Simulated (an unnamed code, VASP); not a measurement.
# Cross-check of TaC between VASP and the unnamed code, part 2 of 2

Aim: how closely do two programs agree when they are given the same cell, functional and k mesh? The cell is taken from a series of runs on this material, whose earlier steps may have relaxed, scaled, displaced or heated it; both programs get it as it stands.

VASP 6.6.1 and the unnamed code.

So far: Starting point; the unnamed code: elastic constants, LDA.

### Step 3. VASP: elastic constants, LDA

Level of this step: LDA; plane waves and PAW (Ta_pv, C) (VASP).

The same cell, functional (in two slightly different forms), mesh and smearing now go to VASP, with its own data sets.

Lines of VASP's logs that name or quote its potential files are left out.

Contents of INCAR:

```
SYSTEM = TaC
PREC = Accurate
ENCUT = 600
EDIFF = 1E-08
NELM = 120
ISMEAR = 1
SIGMA = 0.25
LREAL = .FALSE.
ALGO = Normal
GGA = CA
NBANDS = 13
LASPH = .TRUE.
LORBIT = 11
LWAVE = .FALSE.
LCHARG = .FALSE.
ISIF = 3
IBRION = 6
NFREE = 2
POTIM = 0.015
NSW = 1
GGA_COMPAT = .FALSE.
KPAR = 2
```

Contents of POSCAR:

```
TaC
1.0
    0.0000000000      2.2098313668      2.2098313668
    2.2098313668      0.0000000000      2.2098313668
    2.2098313668      2.2098313668      0.0000000000
Ta C
1 1
Direct
    0.0000000000      0.0000000000      0.0000000000
    0.5000000000      0.5000000000      0.5000000000
```

Contents of KPOINTS:

```
Automatic mesh
0
Gamma
4 4 4
0 0 0
```

The projector-augmented-wave data sets are Ta_pv and C (LDA family, release 64).

The run is started by

```
$ mpirun -np 2 vasp_std
```

Numbers of over 12 decimals in the logs are rounded to 6 here.

What it wrote:

```text
[banner, memory and clock lines left out]
running    2 mpi-ranks, on    1 nodes
 distrk:  each k-point on    1 cores,    2 groups
 distr:  one band on    1 cores,    1 groups

 POSCAR found type information on POSCAR TaC
 POSCAR found :  2 types and       2 ions
 LDA part: xc-table for (Slater(with rela. corr.)+CA(PZ))
 , standard interpolation
 POSCAR, INCAR and KPOINTS ok, starting setup
 FFT: planning ... GRIDC
 FFT: planning ... GRID_SOFT
 FFT: planning ... GRID
 WAVECAR not read
 entering main loop
       N       E                     dE             d eps       ncg     rms          rms(c)
DAV:   1     0.906878497463E+02    0.90688E+02   -0.86959E+03   208   0.127E+03
DAV:   2    -0.248057046346E+02   -0.11549E+03   -0.11066E+03   263   0.314E+02
DAV:   3    -0.277365704158E+02   -0.29309E+01   -0.29002E+01   248   0.457E+01
DAV:   4    -0.277612248818E+02   -0.24654E-01   -0.24649E-01   223   0.437E+00
DAV:   5    -0.277613880890E+02   -0.16321E-03   -0.16321E-03   261   0.349E-01    0.254E+01
DAV:   6    -0.242436918442E+02    0.35177E+01   -0.91574E+00   218   0.269E+01    0.925E+00
DAV:   7    -0.241965641946E+02    0.47128E-01   -0.40074E-01   248   0.509E+00    0.588E+00
DAV:   8    -0.241602090716E+02    0.36355E-01   -0.82726E-02   228   0.230E+00    0.100E+00
DAV:   9    -0.241583059517E+02    0.19031E-02   -0.59878E-03   228   0.556E-01    0.147E-01
DAV:  10    -0.241582055009E+02    0.10045E-03   -0.57792E-04   266   0.276E-01    0.557E-02
DAV:  11    -0.241581476368E+02    0.57864E-04   -0.10193E-04   218   0.887E-02    0.143E-02
DAV:  12    -0.241581480115E+02   -0.37464E-06   -0.68901E-06   258   0.231E-02    0.310E-03
DAV:  13    -0.241581480058E+02    0.57366E-08   -0.55167E-08   253   0.234E-03
   1 F= -.24158148E+02 E0= -.24153965E+02  d E =-.125481E-01
[... from here on, the cycles between the ionic steps are left out ...]
   2 F= -.24150531E+02 E0= -.24146867E+02  d E =-.109942E-01
   3 F= -.24142267E+02 E0= -.24138538E+02  d E =-.111868E-01
   9 F= -.24156498E+02 E0= -.24152948E+02  d E =-.106514E-01
  10 F= -.24156498E+02 E0= -.24152948E+02  d E =-.106515E-01
  11 F= -.24156498E+02 E0= -.24152948E+02  d E =-.106515E-01
  12 F= -.24156498E+02 E0= -.24152948E+02  d E =-.106515E-01
  13 F= -.24156498E+02 E0= -.24152948E+02  d E =-.106514E-01
  14 F= -.24156954E+02 E0= -.24152784E+02  d E =-.125085E-01
  15 F= -.24156954E+02 E0= -.24152785E+02  d E =-.125084E-01
  16 F= -.24156953E+02 E0= -.24152784E+02  d E =-.125085E-01
 Finite differences progress:
  Degree of freedom:   8/  8
  Displacement:        1/  2
  Total:              15/ 16
 bond charge predicted
       N       E                     dE             d eps       ncg     rms          rms(c)
DAV:   1    -0.241592618107E+02   -0.23086E-02   -0.17630E+00   343   0.872E+00    0.252E-01
DAV:   2    -0.241576038976E+02    0.16579E-02   -0.10155E-02   383   0.823E-01    0.128E-01
DAV:   3    -0.241569384621E+02    0.66544E-03   -0.17009E-03   391   0.339E-01    0.246E-02
DAV:   4    -0.241569552574E+02   -0.16795E-04   -0.23672E-04   383   0.115E-01    0.178E-02
DAV:   5    -0.241569534212E+02    0.18362E-05   -0.38125E-06   403   0.200E-02    0.573E-03
DAV:   6    -0.241569532005E+02    0.22071E-06   -0.41669E-07   418   0.670E-03    0.139E-03
DAV:   7    -0.241569531919E+02    0.85950E-08   -0.47751E-08   368   0.203E-03
  17 F= -.24156953E+02 E0= -.24152784E+02  d E =-.125086E-01
 Finite differences progress:
  Degree of freedom:   8/  8
  Displacement:        2/  2
  Total:              16/ 16
```

OUTCAR, selected parts (step 3):

```text
ion  position               nearest neighbor table
   1  0.000  0.000  0.000-   2 2.21   2 2.21   2 2.21   2 2.21   2 2.21   2 2.21
   2  0.500  0.500  0.500-   1 2.21   1 2.21   1 2.21   1 2.21   1 2.21   1 2.21

  LATTYP: Found a face centered cubic cell.
 ALAT       =     4.4196627336

 Subroutine GETGRP returns: Found 48 space group operations
 (whereof 48 operations were pure point group operations)

The static configuration has the point symmetry O_h .

 Found      8 irreducible k-points:

   k-points           NKPTS =      8   k-points in BZ     NKDIM =      8   number of bands    NBANDS=     13

   dimension x,y,z NGX =    28 NGY =   28 NGZ =   28
   dimension x,y,z NGXF=    56 NGYF=   56 NGZF=   56

   ENCUT  =  600.0 eV  44.10 Ry    6.64 a.u.   6.24  6.24  6.24*2*pi/ulx,y,z

   NELECT =      15.0000    total number of electrons

 k-points in reciprocal lattice and weights: Automatic mesh
   0.00000000  0.00000000  0.00000000       0.016
   0.25000000  0.00000000  0.00000000       0.125
   0.50000000  0.00000000  0.00000000       0.062
   0.25000000  0.25000000  0.00000000       0.094
   0.50000000  0.25000000  0.00000000       0.375
  -0.25000000  0.25000000  0.00000000       0.188
   0.50000000  0.50000000  0.00000000       0.047
  -0.25000000  0.50000000  0.25000000       0.094

 average (electrostatic) potential at core
       1 -35.3904       2 -50.5082

 E-fermi :   8.2225

 k-point     1 :       0.0000    0.0000    0.0000
  band No.  band energies     occupation
    ...
      6       7.0933      2.00000
      7       7.1035      2.00000
      8       8.1543      1.44319
      9       8.1863      1.24242
     10       8.1863      1.24242
     11       9.1640     -0.00000
     12       9.1889     -0.00000
     13      15.6324      0.00000

 k-point     2 :       0.2500    0.0000    0.0000
  band No.  band energies     occupation
    ...
      3     -26.3562      2.00000
      4      -4.5235      2.00000
      5       3.3132      2.00000
      6       4.3866      2.00000
      7       4.3897      2.00000
      8       8.9214     -0.00056
      9       8.9227     -0.00054
     10       9.6455     -0.00000
     11      14.5024      0.00000
     12      14.5069      0.00000
    ...

 k-point     3 :       0.5000    0.0000    0.0000
  band No.  band energies     occupation
    ...
      3     -26.3974      2.00000
      4      -1.4877      2.00000
      5      -0.2828      2.00000
      6       2.9721      2.00000
      7       2.9735      2.00000
      8      11.2783     -0.00000
      9      11.2796     -0.00000
     10      12.3401     -0.00000
     11      14.1665      0.00000
     12      18.7749      0.00000
    ...

  Total        0.2642344      0.2274765      0.2274765      0.0000000      0.0000000      0.0000000
  in kB       19.6151909     16.8865062     16.8865062      0.0000000      0.0000000      0.0000000
  external PRESSURE =      17.7960677 kB  Pullay stress =       0.0000000 kB

  energy-cutoff  :      600.00
  volume of cell :       21.58
      direct lattice vectors                 reciprocal lattice vectors
     0.000000000  2.209831367  2.209831367    -0.226261609  0.226261609  0.226261609
     2.209831367  0.000000000  2.209831367     0.226261609 -0.226261609  0.226261609
     2.209831367  2.209831367  0.000000000     0.226261609  0.226261609 -0.226261609

 POSITION                                       TOTAL-FORCE (eV/Angst)
 -----------------------------------------------------------------------------------
      0.00000      0.00000      0.00000        -0.156563      0.000000      0.000000
      2.19483      2.20983      2.20983         0.156563      0.000000      0.000000
 -----------------------------------------------------------------------------------
    total drift:                               -0.000057      0.000000      0.000000

  FREE ENERGIE OF THE ION-ELECTRON SYSTEM (eV)
  ---------------------------------------------------
  free  energy   TOTEN  =       -24.1569531919 eV

  energy  without entropy=      -24.1444445635  energy(sigma->0) =      -24.15278365

  SYMMETRIZED ELASTIC MODULI (kBar)
 Direction    XX          YY          ZZ          XY          YZ          ZX
 --------------------------------------------------------------------------------
 XX        7770.5245   1543.8723   1543.8723      0.0000      0.0000     -0.0000
 YY        1543.8723   7770.5245   1543.8723      0.0000      0.0000      0.0000
 ZZ        1543.8723   1543.8723   7770.5245      0.0000     -0.0000      0.0000
 XY           0.0000      0.0000      0.0000   1138.0133      0.0000      0.0000
 YZ           0.0000      0.0000     -0.0000      0.0000   1138.0133      0.0000
 ZX          -0.0000      0.0000      0.0000      0.0000      0.0000   1138.0133
 --------------------------------------------------------------------------------

 Eigenvectors and eigenvalues of the dynamical matrix
 ----------------------------------------------------

   1 f  =   15.049327 THz    94.557709 2PiTHz  501.991509 cm-1    62.238987 meV
             X         Y         Z           dx          dy          dz
      0.000000  0.000000  0.000000     0.000000    0.249471    0.000000
      2.209831  2.209831  2.209831     0.000000   -0.968382    0.000000

   2 f  =   15.049327 THz    94.557709 2PiTHz  501.991509 cm-1    62.238987 meV
             X         Y         Z           dx          dy          dz
      0.000000  0.000000  0.000000    -0.249471    0.000000    0.000000
      2.209831  2.209831  2.209831     0.968382    0.000000    0.000000

   3 f  =   15.049327 THz    94.557709 2PiTHz  501.991509 cm-1    62.238987 meV
             X         Y         Z           dx          dy          dz
      0.000000  0.000000  0.000000     0.000000    0.000000   -0.249471
      2.209831  2.209831  2.209831     0.000000    0.000000    0.968382

   4 f/i=    0.000324 THz     0.002036 2PiTHz    0.010806 cm-1     0.001340 meV
             X         Y         Z           dx          dy          dz
      0.000000  0.000000  0.000000     0.000000   -0.968382    0.000000
      2.209831  2.209831  2.209831     0.000000   -0.249471    0.000000

   5 f/i=    0.000324 THz     0.002036 2PiTHz    0.010806 cm-1     0.001340 meV
             X         Y         Z           dx          dy          dz
      0.000000  0.000000  0.000000     0.968382    0.000000    0.000000
      2.209831  2.209831  2.209831     0.249471    0.000000    0.000000

   6 f/i=    0.000324 THz     0.002036 2PiTHz    0.010806 cm-1     0.001340 meV
             X         Y         Z           dx          dy          dz
      0.000000  0.000000  0.000000     0.000000    0.000000    0.968382
      2.209831  2.209831  2.209831     0.000000    0.000000    0.249471

 ELASTIC MODULI CONTR FROM IONIC RELAXATION (kBar)
 Direction    XX          YY          ZZ          XY          YZ          ZX
 --------------------------------------------------------------------------------
 XX           0.0000      0.0000      0.0000      0.0000      0.0000      0.0000
 YY           0.0000      0.0000      0.0000      0.0000      0.0000      0.0000
 ZZ           0.0000      0.0000      0.0000      0.0000      0.0000      0.0000
 XY           0.0000      0.0000      0.0000      0.0000      0.0000      0.0000
 YZ           0.0000      0.0000      0.0000      0.0000      0.0000      0.0000
 ZX           0.0000      0.0000      0.0000      0.0000      0.0000      0.0000
 --------------------------------------------------------------------------------

 TOTAL ELASTIC MODULI (kBar)
 Direction    XX          YY          ZZ          XY          YZ          ZX
 --------------------------------------------------------------------------------
 XX        7770.5245   1543.8723   1543.8723      0.0000      0.0000     -0.0000
 YY        1543.8723   7770.5245   1543.8723      0.0000      0.0000      0.0000
 ZZ        1543.8723   1543.8723   7770.5245      0.0000     -0.0000      0.0000
 XY           0.0000      0.0000      0.0000   1138.0133      0.0000      0.0000
 YZ           0.0000      0.0000     -0.0000      0.0000   1138.0133      0.0000
 ZX          -0.0000      0.0000      0.0000      0.0000      0.0000   1138.0133
 --------------------------------------------------------------------------------

 total charge
# of ion       s       p       d       tot
------------------------------------------
    1        0.317   6.288   2.420   9.025
    2        0.859   1.611   0.000   2.471
--------------------------------------------------
tot          1.176   7.900   2.420  11.496

[... 3 further parts left out ...]
```

Levels, forces or a CONTCAR printed for this step are those of its last displaced cell, not of the structure at rest.

### Step 4. Side by side

Known differences besides the potentials themselves: the two LDA forms differ slightly; the data sets hold 17 valence electrons in the unnamed code (on its default PAW (the set named soft_2) files) and 15 in VASP; the cutoff is 420 eV in the unnamed code and 600 eV in VASP; VASP's log shows a relativistic correction to its local exchange, the unnamed code's none; VASP takes each elastic constant from one size of strain, the unnamed code from those that its log lists. Total energies have different zeros and are not compared.

The two programs side by side:

```csv
quantity,unnamed code,VASP,difference
C11 (GPa),765.4,777.0,-1.50 %
C22 (GPa),765.4,777.0,-1.50 %
C33 (GPa),765.4,777.0,-1.50 %
C12 (GPa),154.8,154.4,+0.25 %
C13 (GPa),154.8,154.4,+0.25 %
C23 (GPa),154.8,154.4,+0.25 %
C44 (GPa),109.7,113.8,-3.60 %
C55 (GPa),109.7,113.8,-3.60 %
C66 (GPa),109.7,113.8,-3.60 %
```

### Step 5. Outcome

```json
{
 "difference in C44 (elastic constants, LDA)": "-3.6 %"
}
```

**Reading.** The difference in C44 is -3.6 % (elastic constants, LDA), within the 5 % picked in this series as the mark of a large difference. The data sets hold unlike numbers of valence electrons (17 in the unnamed code and 15 in VASP), so part of the differences may come from the potentials. How closely two codes agree says nothing of how well the functional describes the real material.

[Lines on the potential files, build, host, timing and source positions are cut from VASP's logs without a mark.]

[Logs are printed without paths, hosts, clocks, repeated set-up lines and the standing remarks that a program may print on its own settings, such as how far it seeks lower states.]

[Hosts, paths, dates, database ids (printed as entryN), source tags and the programs' standing remarks are cut or masked in the printed files.]

[VASP runs that did not converge can be left out without a line of their own.]
